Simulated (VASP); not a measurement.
# ScPd3 (Pm-3m) in VASP: a series of runs

Runs on ScPd3. Level: PBEsol. Tasks: single point, relaxation of cell and atoms.

Everything below comes from runs of VASP 6.6.1. Logs are shortened: lines on timing, memory, paths and dates and some standing lists are left out, and cuts for length are marked.

## Step 1: The cell of the first run

Symmetry: Pm-3m, No. 221, cubic system. The conventional cell has a = 4.070 Å, b = 4.070 Å, c = 4.070 Å, α = 90.00°, β = 90.00°, γ = 90.00°. Within 3.8 Å of Sc (site symmetry m-3m) lie 12 Pd at 2.88 Å. Within 3.8 Å of Pd (site symmetry 4/mmm) lie 4 Sc at 2.88 Å and 8 Pd at 2.88 Å.

## Step 2: Single point, PBEsol (volume scaled by 1.10)

INCAR

```
SYSTEM = ScPd3
ALGO     = Normal         ! electronic algorithm
EDIFF    = 1E-6           ! SCF threshold, eV
ENCUT    = 520            ! plane-wave cutoff, eV
GGA      = PS             ! functional
ISIF     = 2              ! what is computed and relaxed
ISMEAR   = 0              ! smearing method
LASPH    = .True.         ! aspherical terms in the spheres
LCHARG   = .False.        ! write CHGCAR
LREAL    = .False.        ! projectors in reciprocal space
LWAVE    = .False.        ! write WAVECAR
NBANDS   = 28             ! bands
NELM     = 100            ! most SCF steps
PREC     = Accurate       ! precision mode
SIGMA    = 0.1            ! smearing width, eV
```

KPOINTS

```
k-points
0
Gamma
  10 10 10
  0 0 0
```

POSCAR

```
ScPd3
1.0
    4.0700236162      0.0000000000      0.0000000000
    0.0000000000      4.0700236162      0.0000000000
    0.0000000000      0.0000000000      4.0700236162
Sc Pd
1 3
Direct
    0.0000000000      0.0000000000      0.0000000000
    0.0000000000      0.5000000000      0.5000000000
    0.5000000000      0.0000000000      0.5000000000
    0.5000000000      0.5000000000      0.0000000000
```

Potentials or basis: VASP PAW PBE potentials, release 64 (Sc_sv, Pd).

Command:

```console
> cat potpaw_PBE.64/Sc_sv/POTCAR potpaw_PBE.64/Pd/POTCAR > POTCAR
> mpirun -np 1 vasp_std > vasp.out
```

OUTCAR:

```text
SYSTEM = ScPd3
   EDIFF = 1E-6
   ENCUT = 520
   GGA = PS
   ISIF = 2
   ISMEAR = 0
   LASPH = .True.
   LREAL = .False.
   NELM = 100
   PREC = Accurate

 ion  position               nearest neighbor table
   1  0.000  0.000  0.000-   2 2.88   3 2.88   4 2.88   2 2.88   3 2.88   2 2.88   4 2.88   2 2.88
                             3 2.88   4 2.88   3 2.88   4 2.88
   2  0.000  0.500  0.500-   1 2.88   3 2.88   4 2.88   1 2.88   4 2.88   1 2.88   3 2.88   1 2.88
                             3 2.88   4 2.88   4 2.88   3 2.88
   3  0.500  0.000  0.500-   1 2.88   2 2.88   4 2.88   1 2.88   4 2.88   2 2.88   4 2.88   4 2.88
                             1 2.88   2 2.88   1 2.88   2 2.88
   4  0.500  0.500  0.000-   1 2.88   2 2.88   3 2.88   2 2.88   3 2.88   1 2.88   3 2.88   3 2.88
                             1 2.88   2 2.88   2 2.88   1 2.88

  LATTYP: Found a simple cubic cell.
 ALAT       =     4.0700236162

  Lattice vectors:

 A1 = (   4.0700236162,   0.0000000000,   0.0000000000)
 A2 = (   0.0000000000,   4.0700236162,   0.0000000000)
 A3 = (   0.0000000000,   0.0000000000,   4.0700236162)

Analysis of symmetry for initial positions (statically):
=====================================================================
 Subroutine PRICEL returns:
 Original cell was already a primitive cell.

 Routine SETGRP: Setting up the symmetry group for a
 simple cubic supercell.

 Subroutine GETGRP returns: Found 48 space group operations
 (whereof 48 operations were pure point group operations)
 out of a pool of 48 trial point group operations.

The static configuration has the point symmetry O_h .

Analysis of symmetry for dynamics (positions and initial velocities):
=====================================================================
 Subroutine PRICEL returns:
 Original cell was already a primitive cell.

 Routine SETGRP: Setting up the symmetry group for a
 simple cubic supercell.

 Subroutine GETGRP returns: Found 48 space group operations
 (whereof 48 operations were pure point group operations)
 out of a pool of 48 trial point group operations.

The dynamic configuration has the point symmetry O_h .

 Subroutine INISYM returns: Found 48 space group operations
 (whereof 48 operations are pure point group operations),
 and found     1 'primitive' translations

----------------------------------------------------------------------------------------

                                     Primitive cell

  volume of cell :      67.4203

  direct lattice vectors                    reciprocal lattice vectors
     4.070023616  0.000000000  0.000000000     0.245698820  0.000000000  0.000000000
     0.000000000  4.070023616  0.000000000     0.000000000  0.245698820  0.000000000
     0.000000000  0.000000000  4.070023616     0.000000000  0.000000000  0.245698820

  length of vectors
     4.070023616  4.070023616  4.070023616     0.245698820  0.245698820  0.245698820

  position of ions in fractional coordinates (direct lattice)
     0.000000000  0.000000000  0.000000000
     0.000000000  0.500000000  0.500000000
     0.500000000  0.000000000  0.500000000
     0.500000000  0.500000000  0.000000000

  ion indices of the primitive-cell ions
   primitive index   ion index
                 1           1
                 2           2
                 3           3
                 4           4

----------------------------------------------------------------------------------------

 KPOINTS: k-points

Automatic generation of k-mesh.
 Grid dimensions read from file:
 generate k-points for:   10   10   10

 Generating k-lattice:

  Cartesian coordinates                     Fractional coordinates (reciprocal lattice)
     0.024569882  0.000000000  0.000000000     0.100000000  0.000000000  0.000000000
     0.000000000  0.024569882  0.000000000     0.000000000  0.100000000  0.000000000
     0.000000000  0.000000000  0.024569882     0.000000000  0.000000000  0.100000000

  Length of vectors
     0.024569882  0.024569882  0.024569882

  Shift w.r.t. Gamma in fractional coordinates (k-lattice)
     0.000000000  0.000000000  0.000000000

 Subroutine IBZKPT returns following result:
 ===========================================

 Found     56 irreducible k-points:

 Following reciprocal coordinates:
            Coordinates               Weight
  0.000000  0.000000  0.000000      1.000000
  0.100000  0.000000  0.000000      6.000000
  0.200000  0.000000  0.000000      6.000000
  0.300000  0.000000  0.000000      6.000000
  0.400000  0.000000  0.000000      6.000000
  0.500000  0.000000  0.000000      3.000000
[... 16 lines left out ...]
  0.200000  0.100000  0.100000     24.000000
  0.300000  0.100000  0.100000     24.000000
 [... further k-points ...]
   k-points           NKPTS =     56   k-points in BZ     NKDIM =     56   number of bands    NBANDS=     28
   number of dos      NEDOS =    301   number of ions     NIONS =      4
   total plane-waves  NPLWV =  27000
   dimension x,y,z NGX =    30 NGY =   30 NGZ =   30
   dimension x,y,z NGXF=    60 NGYF=   60 NGZF=   60
   ions per type =               1   3
   NGX,Y,Z   is equivalent  to a cutoff of  12.25, 12.25, 12.25 a.u.
   NGXF,Y,Z  is equivalent  to a cutoff of  24.51, 24.51, 24.51 a.u.
 SYSTEM =  ScPd3
   PREC   = accura    normal or accurate (medium, high low for compatibility)
   ISTART =      0    job   : 0-new  1-cont  2-samecut
   ICHARG =      2    charge: 1-file 2-atom 10-const
   ISPIN  =      1    spin polarized calculation?
   LNONCOLLINEAR =      F non collinear calculations
   LSORBIT =      F    spin-orbit coupling
   LASPH  =      T    aspherical Exc in radial PAW
   ENCUT  =  520.0 eV  38.22 Ry    6.18 a.u.   7.57  7.57  7.57*2*pi/ulx,y,z
   NELM   =    100;   NELMIN=  2; NELMDL= -5     # of ELM steps
   EDIFF  = 0.1E-05   stopping-criterion for ELM
   LREAL  =      F    real-space projection
   EDIFFG = 0.1E-04   stopping-criterion for IOM
   NSW    =      0    number of steps for IOM
   IBRION =     -1    ionic relax: 0-MD 1-quasi-New 2-CG
   NFREE  =      0    steps in history (QN), initial steepest desc. (CG)
   ISIF   =      2    stress and relaxation
   ISYM   =      2    0-nonsym 1-usesym 2-fastsym
   POTIM  = 0.5000    time-step for ionic-motion
   TEBEG  =    0.0;   TEEND  =   0.0 temperature during run
   PSTRESS=    0.0 pullay stress
   NELECT =      41.0000    total number of electrons
   NUPDOWN=      -1.0000    fix difference up-down
   EMIN   =  10.00;   EMAX   =-10.00  energy-range for DOS
   EFERMI =   0.00;   METHOD = LEGACY
   ISMEAR =     0;   SIGMA  =   0.10  broadening in eV -4-tet -1-fermi 0-gaus
   EFERMI_NEDOS =   21; number of points for ismear=-14 and -15
   IALGO  =     38    algorithm
   IMIX   =      4    mixing-type and parameters
     AMIX     =   0.40;   BMIX     =  1.00
     AMIX_MAG =   1.60;   BMIX_MAG =  1.00
  volume/ion in A,a.u.               =      16.86       113.74
  Fermi-wavevector in a.u.,A,eV,Ry     =   1.386987  2.621026 26.173991  1.923734
  Thomas-Fermi vector in A             =   2.511251
   LORBIT       =      0    0 simple, 1 ext, 2 COOP (PROOUT), +10 PAW based schemes
   GGA     = PS    functional components
   LHFCALC =     F    Hartree Fock is set to
   AEXX    =    0.0000 exact exchange contribution
   IVDW    =     0    specifies the selected vdW correction
   LEPSILON=     F    determine dielectric tensor
   LRPA    =     F    only Hartree local field effects (RPA)
 non-spin polarized calculation
 Gauss-broadening in eV      SIGMA  =   0.10
  energy-cutoff  :      520.00
  volume of cell :       67.42
 maximum number of plane-waves:      1856
   NGX = 15   NGY = 15   NGZ = 15

 number of electron      41.0000002 magnetization

 Free energy of the ion-electron system (eV)
  ---------------------------------------------------
  ext. energy  EPLUGINS =         0.00000000
  ---------------------------------------------------
  free energy    TOTEN  =       -27.67570968 eV

  energy without entropy =      -27.66469960  energy(sigma->0) =      -27.67020464

 E-fermi :   7.4344     XC(G=0): -12.3342

 val. band max:        7.4191631448   @ k =   0.1000   0.1000   0.0000
 cond. band min:       7.4810021709   @ k =   0.3000   0.3000   0.0000
 fundamental gap:      0.0618390261
 Fermi energy:         7.4344224355

 k-point     1 :       0.0000    0.0000    0.0000
  band No.  band energies     occupation
      1     -41.8194      2.00000
      2     -20.5142      2.00000
      3     -20.5142      2.00000
      4     -20.5142      2.00000
      5       1.0472      2.00000
      6       2.9571      2.00000
[... 20 lines left out ...]
     27      11.0647      0.00000
     28      11.0647      0.00000

 k-point     2 :       0.1000    0.0000    0.0000
  band No.  band energies     occupation
      1     -41.8192      2.00000
      2     -20.5172      2.00000
      3     -20.5145      2.00000
      4     -20.5145      2.00000
      5       1.1583      2.00000
      6       3.0155      2.00000
[... 20 lines left out ...]
     27      11.5851      0.00000
     28      11.5851      0.00000

 k-point     3 :       0.2000    0.0000    0.0000
  band No.  band energies     occupation
      1     -41.8188      2.00000
      2     -20.5249      2.00000
      3     -20.5152      2.00000
      4     -20.5152      2.00000
      5       1.4826      2.00000
      6       3.1742      2.00000
[... 20 lines left out ...]
     27      12.4908      0.00000
     28      12.4908      0.00000

 k-point     4 :       0.3000    0.0000    0.0000
  band No.  band energies     occupation
      1     -41.8182      2.00000
      2     -20.5344      2.00000
      3     -20.5161      2.00000
      4     -20.5161      2.00000
      5       1.9867      2.00000
      6       3.3397      2.00000
[... 20 lines left out ...]
     27      13.5497      0.00000
     28      13.5497      0.00000

 k-point     5 :       0.4000    0.0000    0.0000
  band No.  band energies     occupation
      1     -41.8178      2.00000
      2     -20.5421      2.00000
      3     -20.5169      2.00000
      4     -20.5169      2.00000
      5       2.5794      2.00000
      6       3.4166      2.00000
[... 20 lines left out ...]
     27      14.6797      0.00000
     28      14.6797      0.00000

 k-point     6 :       0.5000    0.0000    0.0000
  band No.  band energies     occupation
      1     -41.8177      2.00000
      2     -20.5451      2.00000
      3     -20.5172      2.00000
      4     -20.5172      2.00000
      5       2.9507      2.00000
      6       3.3706      2.00000
[... 463 lines left out ...]
      5       3.9791      2.00000
      6       3.9791      2.00000
[... 20 lines left out ...]
     27      11.7857      0.00000
     28      12.1365      0.00000

 k-point    22 :       0.1000    0.1000    0.1000
  band No.  band energies     occupation
      1     -41.8189      2.00000
      2     -20.5191      2.00000
      3     -20.5168      2.00000
      4     -20.5168      2.00000
      5       1.3741      2.00000
      6       3.1269      2.00000
[... 20 lines left out ...]
     27      11.5427      0.00000
     28      11.9840      0.00000

 k-point    23 :       0.2000    0.1000    0.1000
  band No.  band energies     occupation
      1     -41.8185      2.00000
      2     -20.5253      2.00000
      3     -20.5184      2.00000
      4     -20.5173      2.00000
      5       1.6852      2.00000
      6       3.2788      2.00000
[... 20 lines left out ...]
     27      12.3390      0.00000
     28      12.5131      0.00000

 k-point    24 :       0.3000    0.1000    0.1000
  band No.  band energies     occupation
      1     -41.8180      2.00000
      2     -20.5340      2.00000
      3     -20.5192      2.00000
      4     -20.5179      2.00000
      5       2.1677      2.00000
      6       3.4646      2.00000
[... 20 lines left out ...]
     27      13.2269      0.00000
     28      13.3025      0.00000

 [... further k-points ...]
[... 5 lines left out ...]
  --------------------------------------------------------------------------------------
  -------------------------------------------------------------------------------------
  Total       -5.2977992     -5.2977992     -5.2977992      0.0000000     -0.0000000     -0.0000000
  in kB     -125.8969719   -125.8969719   -125.8969719      0.0000000     -0.0000000     -0.0000000
  external PRESSURE =    -125.8969719 kB  Pullay stress =       0.0000000 kB

 VOLUME and BASIS-vectors are now :
 -----------------------------------------------------------------------------
  energy-cutoff  :      520.00
  volume of cell :       67.42
      direct lattice vectors                 reciprocal lattice vectors
     4.070023616  0.000000000  0.000000000     0.245698820  0.000000000  0.000000000
     0.000000000  4.070023616  0.000000000     0.000000000  0.245698820  0.000000000
     0.000000000  0.000000000  4.070023616     0.000000000  0.000000000  0.245698820

 POSITION                                       TOTAL-FORCE (eV/Angst)
 -----------------------------------------------------------------------------------
      0.00000      0.00000      0.00000         0.000000      0.000000      0.000000
      0.00000      2.03501      2.03501         0.000000      0.000000      0.000000
      2.03501      0.00000      2.03501         0.000000      0.000000      0.000000
      2.03501      2.03501      0.00000         0.000000      0.000000      0.000000
 -----------------------------------------------------------------------------------
    total drift:                                0.000000      0.000000     -0.000000

  FREE ENERGIE OF THE ION-ELECTRON SYSTEM (eV)
  ---------------------------------------------------
  free  energy   TOTEN  =       -27.6757096809 eV

  energy  without entropy=      -27.6646996045  energy(sigma->0) =      -27.67020464
```

It took 67 s on 1 thread of Intel Xeon Platinum 8259CL at 2.50GHz (Skylake/Cascade Lake), shared host; peak memory 0.23 GiB.

Results:

```yaml
Free_energy: -27.6757 eV
Pressure: -12.6 GPa
```

Levels at points of the mesh, in eV from the Fermi level:
```
           k point  band 16  band 17  band 18  band 19  band 20  band 21  band 22  band 23  band 24  band 25
(0.00, 0.00, 0.00)    -0.87    -0.34     0.06     0.06     0.06     2.73     2.73     3.13     3.13     3.13
(0.50, 0.00, 0.00)    -1.51    -1.51    -1.40    -1.40    -0.74     0.06     1.67     1.67     2.19     2.66
(0.50, 0.50, 0.00)    -1.86    -1.72    -1.72    -1.38    -1.21    -0.64     1.85     1.85     2.09     2.09
(0.50, 0.50, 0.50)    -1.72    -0.24    -0.24    -0.24     0.96     1.01     1.01     1.01     2.27     2.27
```

Caveat: the cell differs from its parent crystal (volume scaled by 1.10); the PAW data sets were made with another functional, which shifts forces and pressure a little.

## Step 3: Relaxation of cell and atoms, PBEsol

This run uses another cell than the first one, of 15.78 Å³/atom, 0.937 times its volume.

INCAR

```
ALGO = Fast
EDIFF = 1E-7
EDIFFG = -0.005
ENCUT = 600
GGA = PS
IBRION = 2
ISIF = 3
ISMEAR = 0
LASPH = True
LCHARG = False
LREAL = False
LWAVE = False
NELM = 80
NSW = 100
PREC = Accurate
SIGMA = 0.1
```

KPOINTS

```
k-points
0
Gamma
  10 10 10
```

POSCAR

```
ScPd3
1.0
    3.9820000000      0.0000000000      0.0000000000
    0.0000000000      3.9820000000      0.0000000000
    0.0000000000      0.0000000000      3.9820000000
Sc Pd
1 3
Direct
    0.0000000000      0.0000000000      0.0000000000
    0.0000000000      0.5000000000      0.5000000000
    0.5000000000      0.0000000000      0.5000000000
    0.5000000000      0.5000000000      0.0000000000
```

Potentials or basis: VASP PAW PBE potentials, release 64 (Sc_sv, Pd).

Command:

```console
> cat potpaw_PBE.64/Sc_sv/POTCAR potpaw_PBE.64/Pd/POTCAR > POTCAR
> mpirun -np 1 vasp_std > vasp.out
```

It took 3.2 min on 1 thread of Intel Xeon Platinum 8259CL at 2.50GHz (Skylake/Cascade Lake), shared host; peak memory 0.26 GiB.

It converged, with:

```yaml
Free_energy: -27.9366 eV
Relaxed_volume: 15.34 Å³/atom
Relaxed_cell: a = 3.944 Å, b = 3.944 Å, c = 3.944 Å, α = 90.00°, β = 90.00°, γ = 90.00°
Space_group_after_relaxing_to_0.05_Å: Pm-3m (No. 221)
Energy_gained_by_relaxing: 6.5 meV/atom
Ionic_steps: 3
Pressure_after_relaxing: 0.0 GPa
```

Step by step:
| step | energy change (eV) | largest force (eV/Å) | pressure (GPa) | volume (Å³) |
| --- | --- | --- | --- | --- |
| 1 | 0.0000 | 0.0000 | -4.53 | 63.14 |
| 2 | 0.0185 | 0.0000 | 6.77 | 59.15 |
| 3 | -0.0262 | 0.0000 | -0.03 | 61.36 |

Final structure:
```
Sc Pd
1.0
     3.94418    0.00000    0.00000
     0.00000    3.94418    0.00000
     0.00000    0.00000    3.94418
Sc Pd
1 3
Cartesian
  0.0000 0.0000 0.0000
  0.0000 1.9721 1.9721
  1.9721 0.0000 1.9721
  1.9721 1.9721 0.0000
```

Levels at points of the mesh, in eV from the Fermi level:
| k point | band 16 | band 17 | band 18 | band 19 | band 20 | band 21 | band 22 | band 23 | band 24 |
| --- | --- | --- | --- | --- | --- | --- | --- | --- | --- |
| (0.00, 0.00, 0.00) | -0.98 | -0.34 | 0.12 | 0.12 | 0.12 | 3.05 | 3.30 | 3.30 | 3.30 |
| (0.50, 0.00, 0.00) | -1.71 | -1.71 | -1.61 | -1.58 | -0.81 | 0.12 | 1.77 | 1.77 | 2.40 |
| (0.50, 0.50, 0.00) | -2.12 | -1.97 | -1.97 | -1.55 | -1.38 | -0.80 | 2.12 | 2.12 | 2.26 |
| (0.50, 0.50, 0.50) | -1.95 | -0.23 | -0.23 | -0.23 | 0.78 | 1.05 | 1.05 | 1.05 | 2.56 |

Caveat: the PAW data sets were made with another functional, which shifts forces and pressure a little.
